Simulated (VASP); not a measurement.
# Shielding tensors and field gradients of GaN, part 2 of 4

Wanted: the shieldings and field gradients at the nuclei of GaN. The cell is of the wurtzite type, one of the forms listed for this formula. The start is a cell from a database of measured crystal structures.

VASP 6.6.1, plane waves and PAW; the level of theory is named at each step.

So far. Step 2 (Ground state): The cell has a gap of 1.97 eV on this mesh and a pressure of +7.3 GPa, which holds the misfit of the given cell and coordinates with this functional, and any error of cutoff, mesh and data sets. Spin-orbit coupling is left out, which can shift or reorder these edges. Forces of up to 0.13 eV/Å remain in these settings.

The database entry behind the starting cell differs from later determinations by our own check (about 0.3 % short, ideal inner coordinate), so it need not match the best structure at ambient conditions.

## (3) Shielding tensors

This step: chemical shifts by linear response (GIPAW), PBE; plane waves and PAW (Ga_d, N) (VASP 6.6.1).

LCHIMAG computes the induced currents by linear response. It needs tightly converged orbitals and a cutoff well above the default; LEFG adds the field gradients at no cost.

The input, INCAR:

```
SYSTEM = GaN
PREC = Accurate
ENCUT = 560
EDIFF = 1E-09
NELM = 100
ISMEAR = 0
SIGMA = 0.01
LREAL = .FALSE.
ALGO = Normal
GGA = PE
NBANDS = 24
LWAVE = .FALSE.
LCHARG = .FALSE.
KPAR = 8
LCHIMAG = .TRUE.
LEFG = .TRUE.
DQ = 0.001
ICHIBARE = 1
LNMR_SYM_RED = .TRUE.
```

The input, POSCAR:

```
GaN
1.0
    3.1800000000      0.0000000000      0.0000000000
   -1.5900000000      2.7539607840      0.0000000000
    0.0000000000      0.0000000000      5.1660000000
Ga N
2 2
Direct
    0.6666666667      0.3333333333      0.5000000000
    0.3333333333      0.6666666667      0.0000000000
    0.6666666667      0.3333333333      0.8750000000
    0.3333333333      0.6666666667      0.3750000000
```

The input, KPOINTS:

```
Automatic mesh
0
Gamma
13 13 7
0 0 0
```

PAW data sets: Ga_d and N (PBE family, release 64).

Command:

```bash
> mpirun -np 8 vasp_std
```

The program printed:

```text
[banner, memory and clock lines left out]
running    8 mpi-ranks, on    1 nodes
 distrk:  each k-point on    1 cores,    8 groups
 distr:  one band on    1 cores,    1 groups

 POSCAR found type information on POSCAR GaN
 POSCAR found :  2 types and       4 ions
 [... a notice as in an earlier step ...]

 LDA part: xc-table for (Slater+PW92), standard interpolation
 POSCAR, INCAR and KPOINTS ok, starting setup
 FFT: planning ... GRIDC
 FFT: planning ... GRID_SOFT
 FFT: planning ... GRID
 WAVECAR not read
 entering main loop
       N       E                     dE             d eps       ncg     rms          rms(c)
DAV:   1     0.278828051809E+03    0.27883E+03   -0.18871E+04  4376   0.292E+03
DAV:   2     0.609870225026E+01   -0.27273E+03   -0.26008E+03  4424   0.533E+02
DAV:   3    -0.272907608734E+02   -0.33389E+02   -0.33087E+02  4816   0.148E+02
DAV:   4    -0.283183397289E+02   -0.10276E+01   -0.10258E+01  5152   0.291E+01
DAV:   5    -0.283360841930E+02   -0.17744E-01   -0.17740E-01  4832   0.340E+00    0.110E+01
DAV:   6    -0.241764194413E+02    0.41597E+01   -0.12582E+01  6936   0.538E+01    0.303E+00
DAV:   7    -0.242983191146E+02   -0.12190E+00   -0.16753E+00  4384   0.104E+01    0.272E+00
DAV:   8    -0.242956828158E+02    0.26363E-02   -0.19625E-01  6208   0.686E+00    0.788E-01
DAV:   9    -0.242776185367E+02    0.18064E-01   -0.80008E-02  6992   0.484E+00    0.328E-01
DAV:  10    -0.242784475971E+02   -0.82906E-03   -0.45659E-03  4632   0.667E-01    0.128E-01
DAV:  11    -0.242783542218E+02    0.93375E-04   -0.12029E-03  6128   0.613E-01    0.261E-02
DAV:  12    -0.242783667883E+02   -0.12567E-04   -0.12621E-04  4320   0.848E-02    0.170E-02
DAV:  13    -0.242783670552E+02   -0.26692E-06   -0.28398E-05  6552   0.846E-02    0.108E-02
DAV:  14    -0.242783672642E+02   -0.20901E-06   -0.43823E-06  5080   0.209E-02    0.443E-03
DAV:  15    -0.242783672611E+02    0.31296E-08   -0.37980E-07  5776   0.418E-03    0.211E-03
DAV:  16    -0.242783672614E+02   -0.29468E-09   -0.31138E-08  5536   0.177E-03    0.866E-04
DAV:  17    -0.242783672693E+02   -0.78699E-08   -0.16415E-08  6192   0.112E-03    0.112E-04
DAV:  18    -0.242783672718E+02   -0.25029E-08   -0.28384E-09  3664   0.382E-04    0.496E-05
DAV:  19    -0.242783672707E+02    0.10969E-08   -0.11268E-10  2608   0.133E-04    0.218E-05
DAV:  20    -0.242783672702E+02    0.45839E-09   -0.58938E-11  2312   0.127E-04
ion   1
     0.0000000    -0.0000000    -0.0000000     0.0436626     0.0000000     0.0000000
     0.0000481    -0.0000000    -0.0000000     0.0436626     0.0000000     0.0000000
     0.0000628    -0.0000000    -0.0000000     0.0436626     0.0000000     0.0000000
     0.0000820    -0.0000000    -0.0000000     0.0436626     0.0000000     0.0000000
     0.0001070    -0.0000000    -0.0000000     0.0436626     0.0000000     0.0000000

     0.0000000    -0.0000000    -0.0000000     1.8385168    -0.0000000     0.0000001
     0.0000481    -0.0000000    -0.0000000     1.8384770    -0.0000000     0.0000001
     0.0000628    -0.0000000    -0.0000000     1.8384590    -0.0000000     0.0000001
     0.0000820    -0.0000000    -0.0000000     1.8384320    -0.0000000     0.0000001
     0.0001070    -0.0000000    -0.0000000     1.8383920    -0.0000000     0.0000001

ion   2
     0.0000000    -0.0000000     0.0000000     0.0436626    -0.0000000     0.0000000
     0.0000481    -0.0000000     0.0000000     0.0436626    -0.0000000     0.0000000
     0.0000628    -0.0000000     0.0000000     0.0436626    -0.0000000     0.0000000
     0.0000820    -0.0000000     0.0000000     0.0436626    -0.0000000     0.0000000
     0.0001070    -0.0000000     0.0000000     0.0436626    -0.0000000     0.0000000

     0.0000000    -0.0000000     0.0000000     1.8385168     0.0000000     0.0000001
     0.0000481    -0.0000000     0.0000000     1.8384770     0.0000000     0.0000001
     0.0000628    -0.0000000     0.0000000     1.8384590     0.0000000     0.0000001
     0.0000820    -0.0000000     0.0000000     1.8384320     0.0000000     0.0000001
     0.0001070    -0.0000000     0.0000000     1.8383920     0.0000000     0.0000001

ion   3
     0.0000000    -0.0000000    -0.0000000    -0.2294015    -0.0000000     0.0000000
     0.0000281    -0.0000000    -0.0000000    -0.2294015    -0.0000000     0.0000000
     0.0000381    -0.0000000    -0.0000000    -0.2294015    -0.0000000     0.0000000
     0.0000517    -0.0000000    -0.0000000    -0.2294015    -0.0000000     0.0000000
     0.0000701    -0.0000000    -0.0000000    -0.2294015    -0.0000000     0.0000000

     0.0000000    -0.0000000    -0.0000000    -0.5274444    -0.0000000     0.0000000
     0.0000281    -0.0000000    -0.0000000    -0.5274443    -0.0000000     0.0000000
     0.0000381    -0.0000000    -0.0000000    -0.5274443    -0.0000000     0.0000000
     0.0000517    -0.0000000    -0.0000000    -0.5274442    -0.0000000     0.0000000
     0.0000701    -0.0000000    -0.0000000    -0.5274440    -0.0000000     0.0000000

ion   4
     0.0000000    -0.0000000     0.0000000    -0.2294015     0.0000000     0.0000000
     0.0000281    -0.0000000     0.0000000    -0.2294015     0.0000000     0.0000000
     0.0000381    -0.0000000     0.0000000    -0.2294015     0.0000000     0.0000000
     0.0000517    -0.0000000     0.0000000    -0.2294015     0.0000000     0.0000000
     0.0000701    -0.0000000     0.0000000    -0.2294015     0.0000000     0.0000000

     0.0000000    -0.0000000     0.0000000    -0.5274444     0.0000000     0.0000000
     0.0000281    -0.0000000     0.0000000    -0.5274443     0.0000000     0.0000000
     0.0000381    -0.0000000     0.0000000    -0.5274443     0.0000000     0.0000000
     0.0000517    -0.0000000     0.0000000    -0.5274442     0.0000000     0.0000000
     0.0000701    -0.0000000     0.0000000    -0.5274440     0.0000000     0.0000000

   1 F= -.24278367E+02 E0= -.24278367E+02  d E =-.201312E-25
DAV:   1    -0.163503540328E+03   -0.16350E+03   -0.43467E-10  3128   0.126E-04
DAV:   2    -0.163503540328E+03   -0.84128E-11   -0.13569E-11  2952   0.358E-05
BDIR= 1  IDIR= 2  IQ= -1
DAV:   1    -0.326953376765E+03   -0.32695E+03   -0.25558E-02 12864   0.125E+00
DAV:   2    -0.326953527520E+03   -0.15076E-03   -0.15076E-03  9704   0.327E-01
DAV:   3    -0.326953530540E+03   -0.30198E-05   -0.30198E-05 14088   0.459E-02
DAV:   4    -0.326953530584E+03   -0.44314E-07   -0.44329E-07 10520   0.457E-03
DAV:   5    -0.326953530586E+03   -0.13080E-08   -0.13134E-08 13816   0.720E-04
DAV:   6    -0.326953530586E+03   -0.16144E-10   -0.14830E-10  6776   0.853E-05
       N       E                     dE             d eps       ncg     rms
RMM:   1    -0.619353139608E+02   -0.61935E+02   -0.54140E+02 10144   0.240E+02
[...]
RMM:  10    -0.899265422377E+02   -0.28432E-05   -0.11873E-05 18061   0.596E-03
RMM:  11    -0.899265426674E+02   -0.42970E-06   -0.18470E-06 17333   0.235E-03
RMM:  12    -0.899265427504E+02   -0.82980E-07   -0.41141E-07 15822   0.945E-04
RMM:  13    -0.899265427650E+02   -0.14617E-07   -0.68954E-08 13902   0.387E-04
RMM:  14    -0.899265427678E+02   -0.28411E-08   -0.13895E-08 10892   0.172E-04
RMM:  15    -0.899265427684E+02   -0.54408E-09   -0.27706E-09  8370   0.955E-05
BDIR= 3  IDIR= 1  IQ=  1
DAV:   1    -0.326994797065E+03   -0.32699E+03   -0.25580E-02 12912   0.125E+00
DAV:   2    -0.326994945415E+03   -0.14835E-03   -0.14835E-03 10072   0.321E-01
DAV:   3    -0.326994948029E+03   -0.26137E-05   -0.26137E-05 13688   0.422E-02
DAV:   4    -0.326994948072E+03   -0.42840E-07   -0.42853E-07 10768   0.445E-03
DAV:   5    -0.326994948073E+03   -0.14625E-08   -0.14319E-08 13472   0.728E-04
DAV:   6    -0.326994948073E+03    0.93792E-11   -0.13914E-10  7080   0.807E-05
       N       E                     dE             d eps       ncg     rms
RMM:   1    -0.603631317452E+02   -0.60363E+02   -0.51967E+02 10094   0.250E+02
RMM:   2    -0.857833953432E+02   -0.25420E+02   -0.11369E+02 17568   0.431E+01
RMM:   3    -0.895471923207E+02   -0.37638E+01   -0.16410E+01 18149   0.124E+01
RMM:   4    -0.899534128563E+02   -0.40622E+00   -0.10116E+00 18232   0.331E+00
RMM:   5    -0.899915031946E+02   -0.38090E-01   -0.15701E-01 18443   0.110E+00
RMM:   6    -0.899968848610E+02   -0.53817E-02   -0.16683E-02 18379   0.345E-01
RMM:   7    -0.899975789943E+02   -0.69413E-03   -0.30600E-03 18598   0.122E-01
RMM:   8    -0.899976953770E+02   -0.11638E-03   -0.42549E-04 18461   0.423E-02
RMM:   9    -0.899977120237E+02   -0.16647E-04   -0.73786E-05 18534   0.160E-02
RMM:  10    -0.899977150084E+02   -0.29847E-05   -0.12703E-05 18324   0.604E-03
RMM:  11    -0.899977154739E+02   -0.46545E-06   -0.20261E-06 17607   0.238E-03
RMM:  12    -0.899977155616E+02   -0.87727E-07   -0.43623E-07 15972   0.959E-04
RMM:  13    -0.899977155774E+02   -0.15790E-07   -0.75469E-08 13957   0.394E-04
RMM:  14    -0.899977155805E+02   -0.30636E-08   -0.14962E-08 10940   0.175E-04
RMM:  15    -0.899977155811E+02   -0.58935E-09   -0.30397E-09  8424   0.964E-05
BDIR= 3  IDIR= 2  IQ= -1
DAV:   1    -0.326953376765E+03   -0.32695E+03   -0.25558E-02 12864   0.125E+00
DAV:   2    -0.326953527520E+03   -0.15076E-03   -0.15076E-03  9704   0.327E-01
DAV:   3    -0.326953530540E+03   -0.30198E-05   -0.30198E-05 14088   0.459E-02
DAV:   4    -0.326953530584E+03   -0.44344E-07   -0.44329E-07 10520   0.457E-03
DAV:   5    -0.326953530586E+03   -0.13193E-08   -0.13133E-08 13808   0.720E-04
DAV:   6    -0.326953530586E+03   -0.16769E-10   -0.14856E-10  6776   0.855E-05
       N       E                     dE             d eps       ncg     rms
RMM:   1    -0.603923714625E+02   -0.60392E+02   -0.52044E+02 10273   0.249E+02
RMM:   2    -0.853822465262E+02   -0.24990E+02   -0.10937E+02 17426   0.427E+01
RMM:   3    -0.894208080702E+02   -0.40386E+01   -0.18416E+01 17872   0.125E+01
RMM:   4    -0.898644599904E+02   -0.44365E+00   -0.10783E+00 18074   0.339E+00
RMM:   5    -0.899070260593E+02   -0.42566E-01   -0.17293E-01 18134   0.112E+00
RMM:   6    -0.899134834195E+02   -0.64574E-02   -0.22437E-02 18234   0.369E-01
RMM:   7    -0.899143491527E+02   -0.86573E-03   -0.37169E-03 18281   0.131E-01
RMM:   8    -0.899145069525E+02   -0.15780E-03   -0.65660E-04 18301   0.475E-02
RMM:   9    -0.899145305401E+02   -0.23588E-04   -0.95993E-05 18138   0.178E-02
RMM:  10    -0.899145347441E+02   -0.42040E-05   -0.19226E-05 17822   0.683E-03
RMM:  11    -0.899145354093E+02   -0.66515E-06   -0.27658E-06 16749   0.265E-03
RMM:  12    -0.899145355347E+02   -0.12546E-06   -0.62617E-07 15328   0.107E-03
RMM:  13    -0.899145355557E+02   -0.20966E-07   -0.90909E-08 13340   0.437E-04
RMM:  14    -0.899145355598E+02   -0.40985E-08   -0.22308E-08 10567   0.193E-04
RMM:  15    -0.899145355605E+02   -0.70524E-09   -0.30244E-09  8193   0.103E-04
BDIR= 3  IDIR= 2  IQ=  0
DAV:   1    -0.327007079301E+03   -0.32701E+03   -0.16581E-10  5496   0.149E-04
DAV:   2    -0.327007079301E+03   -0.11937E-11   -0.16888E-11  5136   0.456E-05
       N       E                     dE             d eps       ncg     rms
RMM:   1    -0.603918811521E+02   -0.60392E+02   -0.52018E+02 10271   0.249E+02
RMM:   2    -0.854004288911E+02   -0.25009E+02   -0.10952E+02 17421   0.427E+01
RMM:   3    -0.894366824084E+02   -0.40363E+01   -0.18384E+01 17871   0.124E+01
RMM:   4    -0.898773039375E+02   -0.44062E+00   -0.10702E+00 18055   0.338E+00
RMM:   5    -0.899192775760E+02   -0.41974E-01   -0.16780E-01 18107   0.111E+00
RMM:   6    -0.899255405191E+02   -0.62629E-02   -0.21376E-02 18180   0.363E-01
RMM:   7    -0.899263662724E+02   -0.82575E-03   -0.34698E-03 18263   0.129E-01
RMM:   8    -0.899265161601E+02   -0.14989E-03   -0.62879E-04 18252   0.463E-02
RMM:   9    -0.899265383927E+02   -0.22233E-04   -0.88593E-05 18133   0.172E-02
RMM:  10    -0.899265423483E+02   -0.39555E-05   -0.18255E-05 17791   0.660E-03
RMM:  11    -0.899265429648E+02   -0.61657E-06   -0.24748E-06 16665   0.255E-03
RMM:  12    -0.899265430798E+02   -0.11502E-06   -0.58630E-07 15168   0.103E-03
RMM:  13    -0.899265430990E+02   -0.19186E-07   -0.82288E-08 13135   0.419E-04
RMM:  14    -0.899265431028E+02   -0.37373E-08   -0.20391E-08 10350   0.185E-04
RMM:  15    -0.899265431034E+02   -0.65516E-09   -0.27209E-09  8029   0.101E-04
BDIR= 3  IDIR= 2  IQ=  1
DAV:   1    -0.327060474484E+03   -0.32706E+03   -0.25535E-02 12848   0.126E+00
DAV:   2    -0.327060625249E+03   -0.15077E-03   -0.15077E-03  9712   0.327E-01
DAV:   3    -0.327060628250E+03   -0.30011E-05   -0.30011E-05 14000   0.458E-02
DAV:   4    -0.327060628295E+03   -0.44541E-07   -0.44547E-07 10472   0.461E-03
DAV:   5    -0.327060628296E+03   -0.13644E-08   -0.13579E-08 13872   0.749E-04
DAV:   6    -0.327060628296E+03   -0.19384E-10   -0.15171E-10  6776   0.870E-05
       N       E                     dE             d eps       ncg     rms
RMM:   1    -0.603943124076E+02   -0.60394E+02   -0.51995E+02 10269   0.249E+02
RMM:   2    -0.854109032912E+02   -0.25017E+02   -0.10959E+02 17416   0.427E+01
RMM:   3    -0.894508696488E+02   -0.40400E+01   -0.18405E+01 17868   0.125E+01
RMM:   4    -0.898888292043E+02   -0.43796E+00   -0.10647E+00 18071   0.338E+00
RMM:   5    -0.899306225713E+02   -0.41793E-01   -0.17041E-01 18129   0.112E+00
RMM:   6    -0.899369627616E+02   -0.63402E-02   -0.21729E-02 18218   0.368E-01
RMM:   7    -0.899378125397E+02   -0.84978E-03   -0.36112E-03 18284   0.131E-01
RMM:   8    -0.899379673190E+02   -0.15478E-03   -0.65023E-04 18292   0.472E-02
RMM:   9    -0.899379900218E+02   -0.22703E-04   -0.91091E-05 18140   0.176E-02
RMM:  10    -0.899379939616E+02   -0.39398E-05   -0.18014E-05 17803   0.672E-03
RMM:  11    -0.899379945829E+02   -0.62132E-06   -0.25120E-06 16706   0.261E-03
RMM:  12    -0.899379946969E+02   -0.11398E-06   -0.57941E-07 15272   0.106E-03
RMM:  13    -0.899379947163E+02   -0.19363E-07   -0.84128E-08 13308   0.430E-04
RMM:  14    -0.899379947200E+02   -0.37297E-08   -0.19829E-08 10528   0.190E-04
RMM:  15    -0.899379947206E+02   -0.65209E-09   -0.27457E-09  8130   0.102E-04
       N       E                     dE             d eps       ncg     rms
RLQ:   1    -0.495136604479E+01   -0.49514E+01   -0.10093E+02 11187   0.104E+02
RLQ:   2    -0.506194825469E+01   -0.11058E+00   -0.59485E-01 17447   0.430E+00
RLQ:   3    -0.508140252074E+01   -0.19454E-01   -0.66149E-02 17146   0.959E-01
RLQ:   4    -0.508337816534E+01   -0.19756E-02   -0.54320E-03 17703   0.298E-01
RLQ:   5    -0.508357246807E+01   -0.19430E-03   -0.55517E-04 17445   0.929E-02
RLQ:   6    -0.508359228844E+01   -0.19820E-04   -0.89133E-05 17805   0.350E-02
RLQ:   7    -0.508359513782E+01   -0.28494E-05   -0.71666E-06 17356   0.121E-02
RLQ:   8    -0.508359542608E+01   -0.28827E-06   -0.14899E-06 17345   0.478E-03
RLQ:   9    -0.508359547315E+01   -0.47066E-07   -0.12404E-07 15170   0.176E-03
RLQ:  10    -0.508359547784E+01   -0.46901E-08   -0.23047E-08 13364   0.719E-04
RLQ:  11    -0.508359547861E+01   -0.76534E-09   -0.24636E-09 10823   0.292E-04
```

Wall time 23 min (8 MPI ranks of AMD EPYC 7R43, shared host); peak memory 9 GiB.

Parts of OUTCAR (step 3):

```text
 Found     84 irreducible k-points:

   k-points           NKPTS =     84   k-points in BZ     NKDIM =     84   number of bands    NBANDS=     24

   dimension x,y,z NGX =    28 NGY =   28 NGZ =   40
   dimension x,y,z NGXF=    56 NGYF=   56 NGZF=   80

   ENCUT  =  560.0 eV  41.16 Ry    6.42 a.u.   6.14  6.14  9.97*2*pi/ulx,y,z

   NELECT =      36.0000    total number of electrons

  Total        1.8366715      1.8366715      2.4534419      0.0000000      0.0000000     -0.0000000
  in kB       65.0433354     65.0433354     86.8854565      0.0000000      0.0000000     -0.0000000
  external PRESSURE =      72.3240425 kB  Pullay stress =       0.0000000 kB

  energy-cutoff  :      560.00
  volume of cell :       45.24
      direct lattice vectors                 reciprocal lattice vectors
     3.180000000  0.000000000  0.000000000     0.314465409  0.181556688  0.000000000
    -1.590000000  2.753960784  0.000000000     0.000000000  0.363113377  0.000000000
     0.000000000  0.000000000  5.166000000     0.000000000  0.000000000  0.193573364

 POSITION                                       TOTAL-FORCE (eV/Angst)
 -----------------------------------------------------------------------------------
      1.59000      0.91799      2.58300        -0.000000     -0.000000     -0.134703
     -0.00000      1.83597      0.00000         0.000000     -0.000000     -0.134703
      1.59000      0.91799      4.52025         0.000000      0.000000      0.134703
     -0.00000      1.83597      1.93725        -0.000000      0.000000      0.134703
 -----------------------------------------------------------------------------------
    total drift:                               -0.000000     -0.000000     -0.000151

 Electric field gradients after diagonalization (V/A^2)
 (convention: |V_zz| > |V_xx| > |V_yy|)
----------------------------------------------------------------------
 ion       V_xx      V_yy      V_zz     asymmetry (V_yy - V_xx)/ V_zz
----------------------------------------------------------------------
   1       1.152     1.146    -2.298       0.002
   2       1.152     1.146    -2.298       0.002
   3      -0.391    -0.391     0.783       0.000
   4      -0.391    -0.391     0.783       0.000
----------------------------------------------------------------------

  ORBITAL MAGNETIC SUSCEPTIBILITY, excluding core contribution
 -------------------------------------------------------------
  Approximate magnetic susceptibility, pGv (10^-6 cm^3/mole)
     1        -33.569090          0.000000          0.000000
     2          0.000000        -33.383548          0.000000
     3          0.000000          0.000000        -33.412319
 -------------------------------------------------------------
  Approximate magnetic susceptibility, vGv (10^-6 cm^3/mole)
     1        -32.478221          0.000000          0.000000
     2          0.000000        -32.328752          0.000000
     3          0.000000          0.000000        -31.441217

  CSA tensor (J. Mason, Solid State Nucl. Magn. Reson. 2, 285 (1993))
  for chemical shielding  (including the isotropic core contribution)

  BDIR labels direction of applied magnetic field (i.e. B0)
  For BDIR==1, B0 along x-axis, etc.
  Induced field listed along cartesian directions for each BDIR
 ------------------------------------------------------------------------------------------
                 EXCLUDING G=0 CONTRIBUTION              INCLUDING G=0 CONTRIBUTION
 ------------------------------------------------------------------------------------------
  ion  BDIR            X           Y           Z                X           Y           Z
          (   iso_shield        span        skew ) (   iso_shield        span        skew )
 ------------------------------------------------------------------------------------------
    1     1    1370.7145      0.0000      0.0000        1383.3542      0.0000      0.0000
          2       0.0000   1370.7149      0.0016           0.0000   1383.2975      0.0016
          3       0.0000      0.0055   1345.0399           0.0000      0.0055   1357.6314
          (    1362.1565     25.6750     -1.0000 ) (    1374.7610     25.7228     -0.9956 )

    2     1    1370.7145      0.0000      0.0000        1383.3542      0.0000      0.0000
          2       0.0000   1370.7149     -0.0016           0.0000   1383.2975     -0.0016
          3       0.0000     -0.0055   1345.0399           0.0000     -0.0055   1357.6314
          (    1362.1565     25.6750     -1.0000 ) (    1374.7610     25.7228     -0.9956 )

    3     1     114.7497      0.0000      0.0000         127.3893      0.0000      0.0000
          2       0.0000    114.7486      0.0004           0.0000    127.3313      0.0004
          3       0.0000     -0.0017    123.6872           0.0000     -0.0017    136.2786
          (     117.7285      8.9385      0.9998 ) (     130.3331      8.9474      0.9870 )

    4     1     114.7497      0.0000      0.0000         127.3893      0.0000      0.0000
          2       0.0000    114.7486     -0.0004           0.0000    127.3313     -0.0004
          3       0.0000      0.0017    123.6872           0.0000      0.0017    136.2786
          (     117.7285      8.9385      0.9998 ) (     130.3331      8.9474      0.9870 )
 ------------------------------------------------------------------------------------------

[... 4 parts as in an earlier step ...]

[... 2 further parts left out ...]
```

The atoms bear forces, and field gradients depend strongly on their positions.

This step gave:

- Fermi energy: 5.5 eV
- pressure: 7.232 GPa

[end of part 2 of 4]

[Lines on the potential files, build, host, timing and source positions are cut from VASP's logs without a mark.]

[Logs are printed without paths, hosts, clocks, repeated set-up lines and the standing remarks that a program may print on its own settings, such as how far it seeks lower states.]

[Hosts, paths, dates, database ids (printed as entryN), source tags and the programs' standing remarks are cut or masked in the printed files.]
